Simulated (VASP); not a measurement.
# Ba16AgSb8O4 (a cell with a defect) in VASP: notebook

Runs on Ba16AgSb8O4 (a cell with a defect). Level: PBEsol. Tasks: single point.

Everything below comes from runs of VASP 6.6.1. Logs are shortened: lines on timing, memory, paths and dates and some standing lists are left out, and cuts for length are marked.

## (1) The cell of the first run

The cell holds a defect, 29 atoms: a = 10.407 Å, b = 10.407 Å, c = 9.758 Å, α = 105.46°, β = 105.46°, γ = 90.00°.

## (2) Single point, PBEsol

The input, INCAR:

```
SYSTEM = Ba16AgSb8O4
PREC = Accurate
ENCUT = 520
EDIFF = 1E-7
ISMEAR = 0
SIGMA = 0.01
LREAL = Auto
LASPH = .True.
NELM = 100
ALGO = Normal
ISIF = 2
LWAVE = .False.
LCHARG = .False.
GGA = PS
NBANDS = 138
NELECT = 234.0
```

The input, KPOINTS:

```
Automatic mesh
0
Gamma
  1 1 1
  0 0 0
```

The input, POSCAR:

```
Ba16AgSb8O4
1.0
    0.0000000000    -10.4066878700      0.0000000000
   10.4066878700      0.0000000000      0.0000000000
   -2.6016719700      2.6016719700      9.0379954000
Ba Sb O Ag
16 8 4 1
Direct
    0.3395446054      0.3261190967      0.3311129584
    0.1530318010      0.1743370500      0.6334536439
    0.2385120039     -0.0050587119     -0.0070317832
    0.0002852171      0.2505282147      0.0008755544
    0.3896959468      0.8237492552      0.3173721033
    0.1565364509      0.6452937206      0.6326258722
    0.2466647900      0.5019484580      0.0010708617
    0.0004960053      0.7586109987      0.0103110848
    0.8311159733      0.3204526024      0.3262788924
    0.6644431200      0.1626671735      0.6273740293
    0.7372276014     -0.0049195675     -0.0180065404
    0.4912381721      0.2473337651     -0.0130764797
    0.8083970616      0.8299866603      0.3239453467
    0.6795604112      0.6363106923      0.6261490313
    0.7475489922      0.4974320401     -0.0010836066
    0.4936055067      0.7457916109     -0.0401597795
    0.4273919855      0.4287857139      0.7226898552
    0.0648269659      0.0653635880      0.2684009244
    0.3782220248      0.9329979672      0.6953272973
    0.0712585745      0.5884984594      0.2699755372
    0.9261941323      0.4307965539      0.7285245580
    0.5682920730      0.0759422219      0.2578015411
    0.9132829738      0.9319863272      0.7217793229
    0.5722425947      0.5560502890      0.2582481789
    0.2655056296      0.2621181180      0.0493890363
    0.2783823166      0.7603293626      0.0391399846
    0.7694808405      0.2588594327      0.0460996559
    0.7600870342      0.7640342923      0.0386206791
    1.1409220620     -0.1349975825      0.4260695182
```

Potentials or basis: VASP PAW PBE potentials, release 64 (Ba_sv, Sb, O, Ag).

Launch:

```bash
$ cat potpaw_PBE.64/Ba_sv/POTCAR potpaw_PBE.64/Sb/POTCAR potpaw_PBE.64/O/POTCAR potpaw_PBE.64/Ag/POTCAR > POTCAR
$ mpirun -np 1 vasp_gam > vasp.out
```

OUTCAR:

```text
SYSTEM = Ba16AgSb8O4
   PREC = Accurate
   ENCUT = 520
   EDIFF = 1E-7
   ISMEAR = 0
   LREAL = Auto
   LASPH = .True.
   NELM = 100
   ISIF = 2
   GGA = PS
   NELECT = 234.0

 ion  position               nearest neighbor table
   1  0.340  0.326  0.331-  25 2.55  17 3.54  22 3.59  24 3.73  18 3.75  20 3.95  12 3.98   3 3.99
                             4 4.01   7 4.02  10 4.48   2 4.53  14 4.57   6 4.59
   2  0.153  0.174  0.633-  29 3.30  18 3.30  19 3.50  17 3.66  21 3.66  23 3.95  12 4.12   7 4.13
                             4 4.19   3 4.29   9 4.43   1 4.53
   3  0.239  0.995  0.993-  26 2.61  25 2.69  19 3.50  18 3.55   8 3.56  23 3.63   4 3.64  22 3.64
                            16 3.73  12 3.74   1 3.99   5 4.00   6 4.23   2 4.29
   4  0.000  0.251  0.001-  27 2.55  25 2.67  18 3.57  21 3.57  23 3.62   3 3.64   7 3.66  15 3.68
                            20 3.72  11 3.75   9 3.93   1 4.01   2 4.19  10 4.21
   5  0.390  0.824  0.317-  26 2.55  29 3.04  24 3.38  22 3.47  19 3.59  16 3.81   7 3.87  20 3.97
                             3 4.00  18 4.21   8 4.28  13 4.34  10 4.41  14 4.50
   6  0.157  0.645  0.633-  20 3.30  29 3.41  19 3.60  17 3.68  21 3.73  16 3.98  23 3.98   7 4.13
                             3 4.23   8 4.30   9 4.59   1 4.59
   7  0.247  0.502  0.001-  26 2.62  25 2.66  20 3.51  24 3.58  21 3.60  17 3.62   4 3.66  12 3.68
                             8 3.70  16 3.78   5 3.87   1 4.02   2 4.13   6 4.13
   8  0.000  0.759  0.010-  28 2.59  26 2.83  20 3.39  18 3.43   3 3.56  23 3.65  11 3.69  21 3.70
                             7 3.70  15 3.74  29 3.78  13 4.00  14 4.20   5 4.28   6 4.30
   9  0.831  0.320  0.326-  27 2.54  22 3.54  18 3.64  21 3.64  24 3.69   4 3.93  20 3.98  11 3.99
                            15 4.00  12 4.06  14 4.38   2 4.43  10 4.43   6 4.59
  10  0.664  0.163  0.627-  22 3.34  23 3.64  21 3.64  17 3.80  19 4.11  11 4.17  15 4.20   4 4.21
                            12 4.25   5 4.41   9 4.43  13 4.46   1 4.48
  11  0.737  0.995  0.982-  28 2.60  27 2.65  23 3.44  22 3.52  16 3.55  12 3.67   8 3.69  18 3.71
                             4 3.75  19 3.96   9 3.99  13 4.05  10 4.17  14 4.28
  12  0.491  0.247  0.987-  25 2.57  27 2.79  22 3.49  24 3.51  17 3.51  19 3.67  11 3.67   7 3.68
                            15 3.68   3 3.74   1 3.98   9 4.06   2 4.12  10 4.25
  13  0.808  0.830  0.324-  28 2.59  29 3.33  24 3.57  23 3.60  22 3.64  20 3.76  18 3.86  15 3.94
                             8 4.00  16 4.03  11 4.05   5 4.34  14 4.45  10 4.46
  14  0.680  0.636  0.626-  24 3.33  21 3.45  23 3.68  17 3.85  16 4.13  15 4.15   8 4.20  11 4.28
                             9 4.38  13 4.45   5 4.50   1 4.57
  15  0.748  0.497  0.999-  27 2.64  28 2.70  24 3.43  21 3.54  17 3.61  20 3.63   4 3.68  12 3.68
                            16 3.71   8 3.74  13 3.94   9 4.00  14 4.15  10 4.20
  16  0.494  0.746  0.960-  26 2.55  28 2.67  17 3.43  11 3.55  19 3.60  15 3.71   3 3.73   7 3.78
                            22 3.79   5 3.81  24 3.85   6 3.98  13 4.03  14 4.13
  17  0.427  0.429  0.723-  16 3.43  12 3.51   1 3.54  15 3.61   7 3.62   2 3.66   6 3.68  10 3.80
                            14 3.85
  18  0.065  0.065  0.268-  29 2.90   2 3.30   8 3.43   3 3.55   4 3.57   9 3.64  11 3.71   1 3.75
                            13 3.86   5 4.21
  19  0.378  0.933  0.695-  29 3.01   2 3.50   3 3.50   5 3.59  16 3.60   6 3.60  12 3.67  11 3.96
                            10 4.11
  20  0.071  0.588  0.270-  29 2.86   6 3.30   8 3.39   7 3.51  15 3.63   4 3.72  13 3.76   1 3.95
                             5 3.97   9 3.98
  21  0.926  0.431  0.729-  14 3.45  15 3.54   4 3.57   7 3.60   9 3.64  10 3.64   2 3.66   8 3.70
                             6 3.73
  22  0.568  0.076  0.258-  10 3.34   5 3.47  12 3.49  11 3.52   9 3.54   1 3.59  13 3.64   3 3.64
                            16 3.79
  23  0.913  0.932  0.722-  11 3.44  13 3.60   4 3.62   3 3.63  10 3.64   8 3.65  14 3.68   2 3.95
                             6 3.98
  24  0.572  0.556  0.258-  14 3.33   5 3.38  15 3.43  12 3.51  13 3.57   7 3.58   9 3.69   1 3.73
                            16 3.85
  25  0.266  0.262  0.049-   1 2.55  12 2.57   7 2.66   4 2.67   3 2.69
  26  0.278  0.760  0.039-  16 2.55   5 2.55   3 2.61   7 2.62   8 2.83
  27  0.769  0.259  0.046-   9 2.54   4 2.55  15 2.64  11 2.65  12 2.79
  28  0.760  0.764  0.039-   8 2.59  13 2.59  11 2.60  16 2.67  15 2.70
  29  0.141  0.865  0.426-  20 2.86  18 2.90  19 3.01   5 3.04   2 3.30  13 3.33   6 3.41   8 3.78

  LATTYP: Found a base centered monoclinic cell.
 ALAT       =    14.7172791251
 B/A-ratio  =     1.0000000000
 C/A-ratio  =     0.6630447556
 COS(beta)  =    -0.3770484543

  Lattice vectors:

 A1 = (   0.0000000000, -10.4066878700,   0.0000000000)
 A2 = (  10.4066878700,   0.0000000000,   0.0000000000)
 A3 = (  -2.6016719700,   2.6016719700,   9.0379954000)

Analysis of symmetry for initial positions (statically):
=====================================================================
 Subroutine PRICEL returns:
 Original cell was already a primitive cell.

 Routine SETGRP: Setting up the symmetry group for a
 base centered monoclinic supercell.

 Subroutine GETGRP returns: Found  1 space group operations
 (whereof  1 operations were pure point group operations)
 out of a pool of  4 trial point group operations.

The static configuration has the point symmetry C_1 .

Analysis of symmetry for dynamics (positions and initial velocities):
=====================================================================
 Subroutine PRICEL returns:
 Original cell was already a primitive cell.

[... 113 lines left out ...]

 Found      1 irreducible k-points:

 Following reciprocal coordinates:
            Coordinates               Weight
  0.000000  0.000000  0.000000      1.000000
   k-points           NKPTS =      1   k-points in BZ     NKDIM =      1   number of bands    NBANDS=    138
   number of dos      NEDOS =    301   number of ions     NIONS =     29
   total plane-waves  NPLWV = 512000
   dimension x,y,z NGX =    80 NGY =   80 NGZ =   80
   dimension x,y,z NGXF=   160 NGYF=  160 NGZF=  160
   ions per type =              16   8   4   1
   NGX,Y,Z   is equivalent  to a cutoff of  12.78, 12.78, 13.63 a.u.
   NGXF,Y,Z  is equivalent  to a cutoff of  25.56, 25.56, 27.26 a.u.
 SYSTEM =  Ba16AgSb8O4
   PREC   = accura    normal or accurate (medium, high low for compatibility)
   ISTART =      0    job   : 0-new  1-cont  2-samecut
   ICHARG =      2    charge: 1-file 2-atom 10-const
   ISPIN  =      1    spin polarized calculation?
   LNONCOLLINEAR =      F non collinear calculations
   LSORBIT =      F    spin-orbit coupling
   LASPH  =      T    aspherical Exc in radial PAW
   ENCUT  =  520.0 eV  38.22 Ry    6.18 a.u.  19.35 19.35 18.14*2*pi/ulx,y,z
   NELM   =    100;   NELMIN=  2; NELMDL= -5     # of ELM steps
   EDIFF  = 0.1E-06   stopping-criterion for ELM
   LREAL  =      T    real-space projection
   EDIFFG = 0.1E-05   stopping-criterion for IOM
   NSW    =      0    number of steps for IOM
   IBRION =     -1    ionic relax: 0-MD 1-quasi-New 2-CG
   NFREE  =      0    steps in history (QN), initial steepest desc. (CG)
   ISIF   =      2    stress and relaxation
   ISYM   =      2    0-nonsym 1-usesym 2-fastsym
   POTIM  = 0.5000    time-step for ionic-motion
   TEBEG  =    0.0;   TEEND  =   0.0 temperature during run
   PSTRESS=    0.0 pullay stress
   NELECT =     234.0000    total number of electrons
   NUPDOWN=      -1.0000    fix difference up-down
   EMIN   =  10.00;   EMAX   =-10.00  energy-range for DOS
   EFERMI =   0.00;   METHOD = LEGACY
   ISMEAR =     0;   SIGMA  =   0.01  broadening in eV -4-tet -1-fermi 0-gaus
   EFERMI_NEDOS =   21; number of points for ismear=-14 and -15
   IALGO  =     38    algorithm
   IMIX   =      4    mixing-type and parameters
     AMIX     =   0.40;   BMIX     =  1.00
     AMIX_MAG =   1.60;   BMIX_MAG =  1.00
  volume/ion in A,a.u.               =      33.75       227.77
  Fermi-wavevector in a.u.,A,eV,Ry     =   1.016048  1.920053 14.046033  1.032354
  Thomas-Fermi vector in A             =   2.149370
   LORBIT       =      0    0 simple, 1 ext, 2 COOP (PROOUT), +10 PAW based schemes
   GGA     = PS    functional components
   LHFCALC =     F    Hartree Fock is set to
   AEXX    =    0.0000 exact exchange contribution
   IVDW    =     0    specifies the selected vdW correction
   LEPSILON=     F    determine dielectric tensor
   LRPA    =     F    only Hartree local field effects (RPA)
 non-spin polarized calculation
 Gauss-broadening in eV      SIGMA  =   0.01
  energy-cutoff  :      520.00
  volume of cell :      978.81
 maximum number of plane-waves:     13192
 NGX is ok and might be reduce to    80
   NGX = 39   NGY = 39   NGZ = 37

 number of electron     234.0000000 magnetization

 Free energy of the ion-electron system (eV)
  ---------------------------------------------------
  ext. energy  EPLUGINS =         0.00000000
  ---------------------------------------------------
  free energy    TOTEN  =      -138.49929019 eV

  energy without entropy =     -138.49929019  energy(sigma->0) =     -138.49929019

 E-fermi :   3.3015     XC(G=0):  -9.0160

 val. band max:        3.2329610898   @ k =   0.0000   0.0000   0.0000
 cond. band min:       4.1137688260   @ k =   0.0000   0.0000   0.0000
 fundamental gap:      0.8808077362
 Fermi energy:         3.3014974485

 k-point     1 :       0.0000    0.0000    0.0000
  band No.  band energies     occupation
      1     -24.7216      2.00000
      2     -24.7063      2.00000
      3     -24.5007      2.00000
      4     -24.3932      2.00000
      5     -24.3015      2.00000
      6     -24.2352      2.00000
[... 121 lines left out ...]
    128       5.1441      0.00000
    129       5.2248      0.00000
 [bands above 129 left out]

------------------------ aborting loop because EDIFF is reached ----------------------------------------

  FORCE on cell =-STRESS in cart. coord.  units (eV):
  Direction    XX          YY          ZZ          XY          YZ          ZX
  --------------------------------------------------------------------------------------
  -------------------------------------------------------------------------------------
  Total       -0.5423884      3.4002605      3.8337071     -0.1497592      5.2844729     -0.0600598
  in kB       -0.8878177      5.5657744      6.2752689     -0.2451358      8.6499796     -0.0983100
  external PRESSURE =       3.6510752 kB  Pullay stress =       0.0000000 kB

 VOLUME and BASIS-vectors are now :
 -----------------------------------------------------------------------------
  energy-cutoff  :      520.00
  volume of cell :      978.81
      direct lattice vectors                 reciprocal lattice vectors
     0.000000000-10.406687870  0.000000000     0.000000000 -0.096092053  0.027661001
    10.406687870  0.000000000  0.000000000     0.096092053  0.000000000  0.027661001
    -2.601671970  2.601671970  9.037995400     0.000000000  0.000000000  0.110644004

 POSITION                                       TOTAL-FORCE (eV/Angst)
 -----------------------------------------------------------------------------------
      2.53237     -2.67209      2.99260        -0.006849     -0.003470      0.180424
      0.16623      0.05548      5.72515         0.015265      0.010891      0.005110
      7.77067      0.10126      8.97444         0.028399      0.027996     -0.078410
      2.60489     -0.00069      0.00791         0.002197     -0.050278     -0.096887
      7.74680     -3.22975      2.86841        -0.011738     -0.092158      0.148100
      5.06949      0.01686      5.71767        -0.016186      0.010593      0.004530
[... 21 lines left out ...]
      7.85059     -7.80951      0.34905        -0.035684     -0.000336      0.017168
      7.89332     -0.35804      3.85081        -0.009895      0.047144      0.003388
 -----------------------------------------------------------------------------------
    total drift:                                0.003754      0.002426     -0.000380

  FREE ENERGIE OF THE ION-ELECTRON SYSTEM (eV)
  ---------------------------------------------------
  free  energy   TOTEN  =      -138.4992901877 eV

  energy  without entropy=     -138.4992901877  energy(sigma->0) =     -138.49929019
```

Wall time 4.8 min (1 thread of Intel Xeon Platinum 8259CL at 2.50GHz (Skylake/Cascade Lake), shared host); peak memory 0.99 GiB.

What came out:

```yaml
Free_energy: -138.4993 eV
Largest_force: 0.188 eV/Å
```

Forces in eV/Å, atoms in the order of the input:
```
Ba  -0.007 -0.003  0.180
Ba   0.015  0.011  0.005
Ba   0.028  0.028 -0.078
Ba   0.002 -0.050 -0.097
Ba  -0.012 -0.092  0.148
Ba  -0.016  0.011  0.005
Ba  -0.013  0.024 -0.072
Ba  -0.006 -0.079 -0.053
Ba  -0.007  0.005  0.188
Ba  -0.004  0.005  0.005
Ba   0.026  0.016 -0.111
Ba  -0.003 -0.081 -0.102
Ba  -0.012  0.042  0.148
Ba   0.007  0.016  0.001
Ba   0.011  0.014 -0.075
Ba   0.000 -0.053 -0.136
Sb   0.003  0.008 -0.004
Sb   0.004 -0.007  0.011
Sb   0.005  0.004 -0.004
Sb   0.014 -0.014  0.029
Sb  -0.002 -0.003 -0.014
Sb   0.010  0.003  0.032
Sb   0.008 -0.013 -0.020
Sb   0.012  0.007  0.029
O   -0.015  0.000 -0.015
O   -0.005  0.079 -0.006
O    0.002  0.077 -0.015
O   -0.036  0.000  0.017
Ag  -0.010  0.047  0.003
```

Levels at points of the mesh, in eV from the Fermi level:
```tsv
k point	band 114	band 115	band 116	band 117	band 118	band 119	band 120	band 121
(0.00, 0.00, 0.00)	-0.52	-0.20	-0.10	-0.07	0.81	1.07	1.21	1.31
```

Caveat: the k points lie up to 0.70 Å⁻¹ apart; the cell carries a net charge on a neutralising background, which shifts energy and pressure; the cell is charged against a uniform background, so pressure and absolute levels hang on convention; the PAW data sets were made with another functional, which shifts forces and pressure a little; spin-orbit coupling is left out, which moves the levels of the heavy elements.

[end of part 1 of 2]
